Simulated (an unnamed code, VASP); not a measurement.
# Cross-check of HfO2 between VASP and the unnamed code, part 2 of 3

One calculation is typed for both programs; each brings its own data sets and cutoff. How far apart do they land? The cell is taken from a series of VASP runs on this material, whose earlier steps may have relaxed, scaled or displaced it; both programs get it as it stands.

VASP 6.6.1 and the unnamed code.

So far: The structure; the unnamed code: elastic constants, PBEsol.

## (3) VASP: elastic constants, PBEsol

Level of this step: PBEsol; plane waves and PAW (Hf_pv, O) (VASP).

The same cell, functional, mesh and smearing now go to VASP, with its own data sets and cutoff.

Lines of VASP's logs that name or quote its potential files are left out.

Input file INCAR:

```
SYSTEM = HfO2
PREC = Accurate
ENCUT = 800
EDIFF = 1E-08
NELM = 100
ISMEAR = 0
SIGMA = 0.03
LREAL = .FALSE.
ALGO = Normal
GGA = PS
NBANDS = 17
LASPH = .TRUE.
LORBIT = 11
LWAVE = .FALSE.
LCHARG = .FALSE.
KPAR = 4
IBRION = 6
NFREE = 2
POTIM = 0.015
ISIF = 3
NSW = 1
```

Input file POSCAR:

```
HfO2
1.0
    0.0000000000      2.5098606959      2.5098606959
    2.5098606959      0.0000000000      2.5098606959
    2.5098606959      2.5098606959      0.0000000000
Hf O
1 2
Direct
    0.0000000000      0.0000000000      0.0000000000
    0.7500000000      0.7500000000      0.7500000000
    0.2500000000      0.2500000000      0.2500000000
```

Input file KPOINTS:

```
Automatic mesh
0
Gamma
10 10 10
0 0 0
```

Potentials, in the order of the species: Hf_pv and O (PBE family, release 64).

Started as:

```bash
$ mpirun -np 4 vasp_std
```

Numbers of over 12 decimals in the logs are rounded to 6 here.

The log of the run:

```text
[banner, memory and clock lines left out]
running    4 mpi-ranks, on    1 nodes
 distrk:  each k-point on    1 cores,    4 groups
 distr:  one band on    1 cores,    1 groups

 POSCAR found type information on POSCAR HfO
 POSCAR found :  2 types and       3 ions
|                                                                             |
|               ----> ADVICE to this user running VASP <----                  |
|                                                                             |
|     You enforced a specific xc type in the INCAR file but a different       |
|     [... a line on the potential file left out ...]
|     I HOPE YOU KNOW WHAT YOU ARE DOING!                                     |
|                                                                             |

 LDA part: xc-table for (Slater+PW92), standard interpolation
 POSCAR, INCAR and KPOINTS ok, starting setup
 FFT: planning ... GRIDC
 FFT: planning ... GRID_SOFT
 FFT: planning ... GRID
 WAVECAR not read
 entering main loop
       N       E                     dE             d eps       ncg     rms          rms(c)
DAV:   1     0.125957832954E+03    0.12596E+03   -0.16369E+04  1598   0.180E+03
DAV:   2    -0.315729462944E+02   -0.15753E+03   -0.15364E+03  2081   0.359E+02
DAV:   3    -0.368281610182E+02   -0.52552E+01   -0.52396E+01  1937   0.578E+01
DAV:   4    -0.368583532473E+02   -0.30192E-01   -0.30186E-01  2035   0.468E+00
DAV:   5    -0.368585297724E+02   -0.17653E-03   -0.17652E-03  1885   0.341E-01    0.523E+01
DAV:   6    -0.318155472651E+02    0.50430E+01   -0.20294E+01  1647   0.324E+01    0.442E+01
DAV:   7    -0.316952298521E+02    0.12032E+00   -0.66265E-01  1803   0.709E+00    0.291E+01
DAV:   8    -0.316648275122E+02    0.30402E-01   -0.20743E-01  1663   0.444E+00    0.749E+00
DAV:   9    -0.316500369134E+02    0.14791E-01   -0.45354E-02  1704   0.187E+00    0.244E+00
DAV:  10    -0.316498955089E+02    0.14140E-03   -0.29768E-03  1898   0.429E-01    0.110E-01
DAV:  11    -0.316498893009E+02    0.62080E-05   -0.15217E-04  1864   0.106E-01    0.147E-01
DAV:  12    -0.316498930514E+02   -0.37505E-05   -0.22977E-05  1722   0.356E-02    0.326E-02
DAV:  13    -0.316498934930E+02   -0.44160E-06   -0.72750E-07  2079   0.742E-03    0.774E-03
DAV:  14    -0.316498935634E+02   -0.70371E-07   -0.43431E-08  1772   0.170E-03    0.503E-04
DAV:  15    -0.316498935601E+02    0.32855E-08   -0.58839E-09  1201   0.588E-04
   1 F= -.31649894E+02 E0= -.31649894E+02  d E =-.250684E-26
[... from here on, the cycles between the ionic steps are left out ...]
   2 F= -.31637157E+02 E0= -.31637157E+02  d E =-.501413E-11
   9 F= -.31647528E+02 E0= -.31647528E+02  d E =-.865777E-27
  10 F= -.31647528E+02 E0= -.31647528E+02  d E =-.873548E-27
  11 F= -.31647528E+02 E0= -.31647528E+02  d E =-.873376E-27
  12 F= -.31647528E+02 E0= -.31647528E+02  d E =-.873750E-27
  13 F= -.31647528E+02 E0= -.31647528E+02  d E =-.874352E-27
  14 F= -.31649204E+02 E0= -.31649204E+02  d E =-.359804E-26
  15 F= -.31649204E+02 E0= -.31649204E+02  d E =-.361627E-26
  16 F= -.31648569E+02 E0= -.31648569E+02  d E =-.363592E-26
 Finite differences progress:
  Degree of freedom:   8/  8
  Displacement:        1/  2
  Total:              15/ 16
 bond charge predicted
       N       E                     dE             d eps       ncg     rms          rms(c)
DAV:   1    -0.316482479982E+02    0.32137E-03   -0.31834E+00  5867   0.123E+01    0.957E-01
DAV:   2    -0.316492095095E+02   -0.96151E-03   -0.26898E-02  7614   0.123E+00    0.735E-01
DAV:   3    -0.316485701881E+02    0.63932E-03   -0.14535E-03  7730   0.344E-01    0.251E-01
DAV:   4    -0.316485726824E+02   -0.24942E-05   -0.32966E-04  7429   0.144E-01    0.551E-02
DAV:   5    -0.316485703324E+02    0.23500E-05   -0.16142E-05  7024   0.340E-02    0.210E-02
DAV:   6    -0.316485693723E+02    0.96015E-06   -0.34461E-06  6838   0.169E-02    0.645E-03
DAV:   7    -0.316485693612E+02    0.11109E-07   -0.55078E-07  6166   0.598E-03    0.199E-03
DAV:   8    -0.316485693637E+02   -0.25816E-08   -0.17287E-08  5098   0.128E-03
  17 F= -.31648569E+02 E0= -.31648569E+02  d E =-.364350E-26
 Finite differences progress:
  Degree of freedom:   8/  8
  Displacement:        2/  2
  Total:              16/ 16
```

OUTCAR, selected parts (step 3):

```text
ion  position               nearest neighbor table
   1  0.000  0.000  0.000-   2 2.17   2 2.17   2 2.17   2 2.17   3 2.17   3 2.17   3 2.17   3 2.17

  LATTYP: Found a face centered cubic cell.
 ALAT       =     5.0197213918

 Subroutine GETGRP returns: Found 48 space group operations
 (whereof 48 operations were pure point group operations)

The static configuration has the point symmetry O_h .

 Found     47 irreducible k-points:

   k-points           NKPTS =     47   k-points in BZ     NKDIM =     47   number of bands    NBANDS=     17

   dimension x,y,z NGX =    36 NGY =   36 NGZ =   36
   dimension x,y,z NGXF=    72 NGYF=   72 NGZF=   72

   ENCUT  =  800.0 eV  58.80 Ry    7.67 a.u.   8.19  8.19  8.19*2*pi/ulx,y,z

   NELECT =      22.0000    total number of electrons

 k-points in reciprocal lattice and weights: Automatic mesh
   0.00000000  0.00000000  0.00000000       0.001
   0.10000000  0.00000000  0.00000000       0.008
   0.20000000  0.00000000  0.00000000       0.008
   0.30000000  0.00000000  0.00000000       0.008
   0.40000000  0.00000000  0.00000000       0.008
   0.50000000  0.00000000  0.00000000       0.004
   0.10000000  0.10000000  0.00000000       0.006
   0.20000000  0.10000000  0.00000000       0.024
   0.30000000  0.10000000  0.00000000       0.024
[...]
-0.30000000  0.40000000  0.20000000       0.024
  -0.30000000  0.50000000  0.20000000       0.012

 average (electrostatic) potential at core
       1 -36.6960       2 -69.3631       3 -69.3629

 E-fermi :   4.5997

 k-point     1 :       0.0000    0.0000    0.0000
  band No.  band energies     occupation
    ...
      7      -1.2025      2.00000
      8      -1.1843      2.00000
      9       3.7430      2.00000
     10       3.7543      2.00000
     11       3.7650      2.00000
     12       8.2365      0.00000
     13       8.2378      0.00000
     14      10.2730      0.00000
     15      15.1327      0.00000
     16      15.1885      0.00000
    ...

 k-point     2 :       0.1000    0.0000    0.0000
  band No.  band energies     occupation
    ...
      7      -1.0972      2.00000
      8      -0.8992      2.00000
      9       3.4352      2.00000
     10       3.5485      2.00000
     11       3.5609      2.00000
     12       8.4476      0.00000
     13       8.4549      0.00000
     14      10.6959      0.00000
     15      14.6148      0.00000
     16      14.9822      0.00000
    ...

 k-point     3 :       0.2000    0.0000    0.0000
  band No.  band energies     occupation
    ...
      7      -0.8323      2.00000
      8      -0.1642      2.00000
      9       2.7414      2.00000
     10       3.1229      2.00000
     11       3.1285      2.00000
     12       8.8505      0.00000
     13       8.8713      0.00000
     14      11.4349      0.00000
     15      13.8118      0.00000
     16      14.5815      0.00000
    ...

  Total        0.0241632      0.0197593      0.0197593      0.0000000     -0.1209304      0.0000000
  in kB        1.2242976      1.0011582      1.0011582      0.0000000     -6.1272736      0.0000000
  external PRESSURE =       1.0755380 kB  Pullay stress =       0.0000000 kB

  energy-cutoff  :      800.00
  volume of cell :       31.62
      direct lattice vectors                 reciprocal lattice vectors
     0.000000000  2.509860696  2.509860696    -0.199214244  0.199214244  0.199214244
     2.509860696  0.000000000  2.509860696     0.199214244 -0.199214244  0.199214244
     2.509860696  2.509860696  0.000000000     0.199214244  0.199214244 -0.199214244

 POSITION                                       TOTAL-FORCE (eV/Angst)
 -----------------------------------------------------------------------------------
      0.00000      0.00000      0.00000        -0.045922      0.000000      0.000000
      3.74979      3.76479      3.76479         0.176618     -0.000000     -0.000000
      1.25493      1.25493      1.25493        -0.130696      0.000000      0.000000
 -----------------------------------------------------------------------------------
    total drift:                               -0.000092      0.000000      0.000000

  FREE ENERGIE OF THE ION-ELECTRON SYSTEM (eV)
  ---------------------------------------------------
  free  energy   TOTEN  =       -31.6485693637 eV

  energy  without entropy=      -31.6485693637  energy(sigma->0) =      -31.64856936

  SYMMETRIZED ELASTIC MODULI (kBar)
 Direction    XX          YY          ZZ          XY          YZ          ZX
 --------------------------------------------------------------------------------
 XX        5980.5943   1112.2227   1112.2227      0.0000      0.0000      0.0000
 YY        1112.2227   5980.5943   1112.2227     -0.0000      0.0000      0.0000
 ZZ        1112.2227   1112.2227   5980.5943      0.0000     -0.0000     -0.0000
 XY           0.0000     -0.0000      0.0000   1068.7974      0.0000      0.0000
 YZ           0.0000      0.0000     -0.0000      0.0000   1068.7974      0.0000
 ZX           0.0000      0.0000     -0.0000      0.0000      0.0000   1068.7974
 --------------------------------------------------------------------------------

 Eigenvectors and eigenvalues of the dynamical matrix
 ----------------------------------------------------

   1 f  =   17.686960 THz   111.130449 2PiTHz  589.973488 cm-1    73.147357 meV
             X         Y         Z           dx          dy          dz
      0.000000  0.000000  0.000000    -0.000000   -0.000000    0.000000
      3.764791  3.764791  3.764791     0.674757    0.211430    0.000000
      1.254930  1.254930  1.254930    -0.674757   -0.211430    0.000000

   2 f  =   17.686960 THz   111.130449 2PiTHz  589.973488 cm-1    73.147357 meV
             X         Y         Z           dx          dy          dz
      0.000000  0.000000  0.000000    -0.000000    0.000000   -0.000000
      3.764791  3.764791  3.764791    -0.000000    0.000000   -0.707107
      1.254930  1.254930  1.254930     0.000000   -0.000000    0.707107

   3 f  =   17.686960 THz   111.130449 2PiTHz  589.973488 cm-1    73.147357 meV
             X         Y         Z           dx          dy          dz
      0.000000  0.000000  0.000000    -0.000000   -0.000000   -0.000000
      3.764791  3.764791  3.764791    -0.211430    0.674757    0.000000
      1.254930  1.254930  1.254930     0.211430   -0.674757   -0.000000

   4 f  =    7.424123 THz    46.647142 2PiTHz  247.642093 cm-1    30.703693 meV
             X         Y         Z           dx          dy          dz
      0.000000  0.000000  0.000000    -0.362082   -0.144940    0.016614
      3.764791  3.764791  3.764791     0.603833    0.241711   -0.027706
      1.254930  1.254930  1.254930     0.603833    0.241711   -0.027706

   5 f  =    7.424123 THz    46.647142 2PiTHz  247.642093 cm-1    30.703693 meV
             X         Y         Z           dx          dy          dz
      0.000000  0.000000  0.000000     0.145099   -0.362399    0.000712
      3.764791  3.764791  3.764791    -0.241977    0.604361   -0.001187
      1.254930  1.254930  1.254930    -0.241977    0.604361   -0.001187

   6 f  =    7.424123 THz    46.647142 2PiTHz  247.642093 cm-1    30.703693 meV
             X         Y         Z           dx          dy          dz
      0.000000  0.000000  0.000000    -0.015159   -0.006836   -0.390014
      3.764791  3.764791  3.764791     0.025280    0.011399    0.650413
      1.254930  1.254930  1.254930     0.025280    0.011399    0.650413

   7 f/i=    0.003730 THz     0.023435 2PiTHz    0.124411 cm-1     0.015425 meV
             X         Y         Z           dx          dy          dz
      0.000000  0.000000  0.000000     0.626271   -0.674796    0.006952
      3.764791  3.764791  3.764791     0.187768   -0.202317    0.002084
      1.254930  1.254930  1.254930     0.187768   -0.202317    0.002084

   8 f/i=    0.003730 THz     0.023435 2PiTHz    0.124411 cm-1     0.015425 meV
             X         Y         Z           dx          dy          dz
      0.000000  0.000000  0.000000    -0.582751   -0.545570   -0.458658
      3.764791  3.764791  3.764791    -0.174720   -0.163573   -0.137515
      1.254930  1.254930  1.254930    -0.174720   -0.163573   -0.137515

   9 f/i=    0.003730 THz     0.023435 2PiTHz    0.124411 cm-1     0.015425 meV
             X         Y         Z           dx          dy          dz
      0.000000  0.000000  0.000000    -0.340293   -0.307598    0.798246
      3.764791  3.764791  3.764791    -0.102026   -0.092224    0.239330
      1.254930  1.254930  1.254930    -0.102026   -0.092224    0.239330

 ELASTIC MODULI CONTR FROM IONIC RELAXATION (kBar)
 Direction    XX          YY          ZZ          XY          YZ          ZX
 --------------------------------------------------------------------------------
 XX          -0.0000      0.0000     -0.0000     -0.0000      0.0000     -0.0000
 YY           0.0000     -0.0000     -0.0000     -0.0000      0.0000      0.0000
 ZZ          -0.0000     -0.0000     -0.0000      0.0000      0.0000     -0.0000
 XY          -0.0000     -0.0000      0.0000   -320.6193     -0.0000      0.0000
 YZ           0.0000      0.0000      0.0000     -0.0000   -320.6193      0.0000
 ZX          -0.0000      0.0000     -0.0000      0.0000      0.0000   -320.6193
 --------------------------------------------------------------------------------

 TOTAL ELASTIC MODULI (kBar)
 Direction    XX          YY          ZZ          XY          YZ          ZX
 --------------------------------------------------------------------------------
 XX        5980.5943   1112.2227   1112.2227      0.0000      0.0000     -0.0000
 YY        1112.2227   5980.5943   1112.2227     -0.0000      0.0000      0.0000
 ZZ        1112.2227   1112.2227   5980.5943      0.0000     -0.0000     -0.0000
 XY           0.0000     -0.0000      0.0000    748.1781     -0.0000      0.0000
 YZ           0.0000      0.0000     -0.0000     -0.0000    748.1781      0.0000
 ZX          -0.0000      0.0000     -0.0000      0.0000      0.0000    748.1781
 --------------------------------------------------------------------------------

 total charge
# of ion       s       p       d       tot
------------------------------------------
    1        0.302   6.621   1.429   8.352
    2        1.553   3.553   0.000   5.106
    3        1.553   3.553   0.000   5.106
--------------------------------------------------
tot          3.409  13.727   1.429  18.564

[... 3 further parts left out ...]
```

CONTCAR:

```
HfO2
   1.00000000000000
     0.0000000000000000    2.5098606959000000    2.5098606959000000
     2.5098606959000000    0.0000000000000000    2.5098606959000000
     2.5098606959000000    2.5098606959000000    0.0000000000000000
  Hf              O
     1     2
Direct
     0.0000000000000000    0.0000000000000000    0.0000000000000000
     0.7529882136535511    0.7470117863464487    0.7470117863464486
     0.2500000000000000    0.2500000000000000    0.2500000000000000
```

Harder data sets than Hf_pv exist (the GW ones), and pressures, volumes and forces can shift noticeably with them.

## (4) Comparison

Known differences besides the potentials themselves: the data sets hold 38 valence electrons in the unnamed code (default PAW (the set named soft_2) files) and 22 in VASP; the cutoff is 420 eV in the unnamed code and 800 eV in VASP; the unnamed code makes its cores anew for this functional, VASP keeps those of its PBE data sets. Total energies have different zeros and are not compared.

The two programs side by side:

```
 quantity  unnamed  VASP  difference
C11 (GPa)   598.0  598.1     -0.02 %
C22 (GPa)   598.0  598.1     -0.02 %
C33 (GPa)   598.0  598.1     -0.02 %
C12 (GPa)   122.2  111.2     +9.92 %
C13 (GPa)   122.2  111.2     +9.92 %
C23 (GPa)   122.2  111.2     +9.92 %
C44 (GPa)    72.7   74.8     -2.85 %
C55 (GPa)    72.7   74.8     -2.85 %
C66 (GPa)    72.7   74.8     -2.85 %
```

[end of part 2 of 3]

[Lines on the potential files, build, host, timing and source positions are cut from VASP's logs without a mark.]

[Logs are printed without paths, hosts, clocks, repeated set-up lines and the standing remarks that a program may print on its own settings, such as how far it seeks lower states.]

[Hosts, paths, dates, database ids (printed as entryN), source tags and the programs' standing remarks are cut or masked in the printed files.]
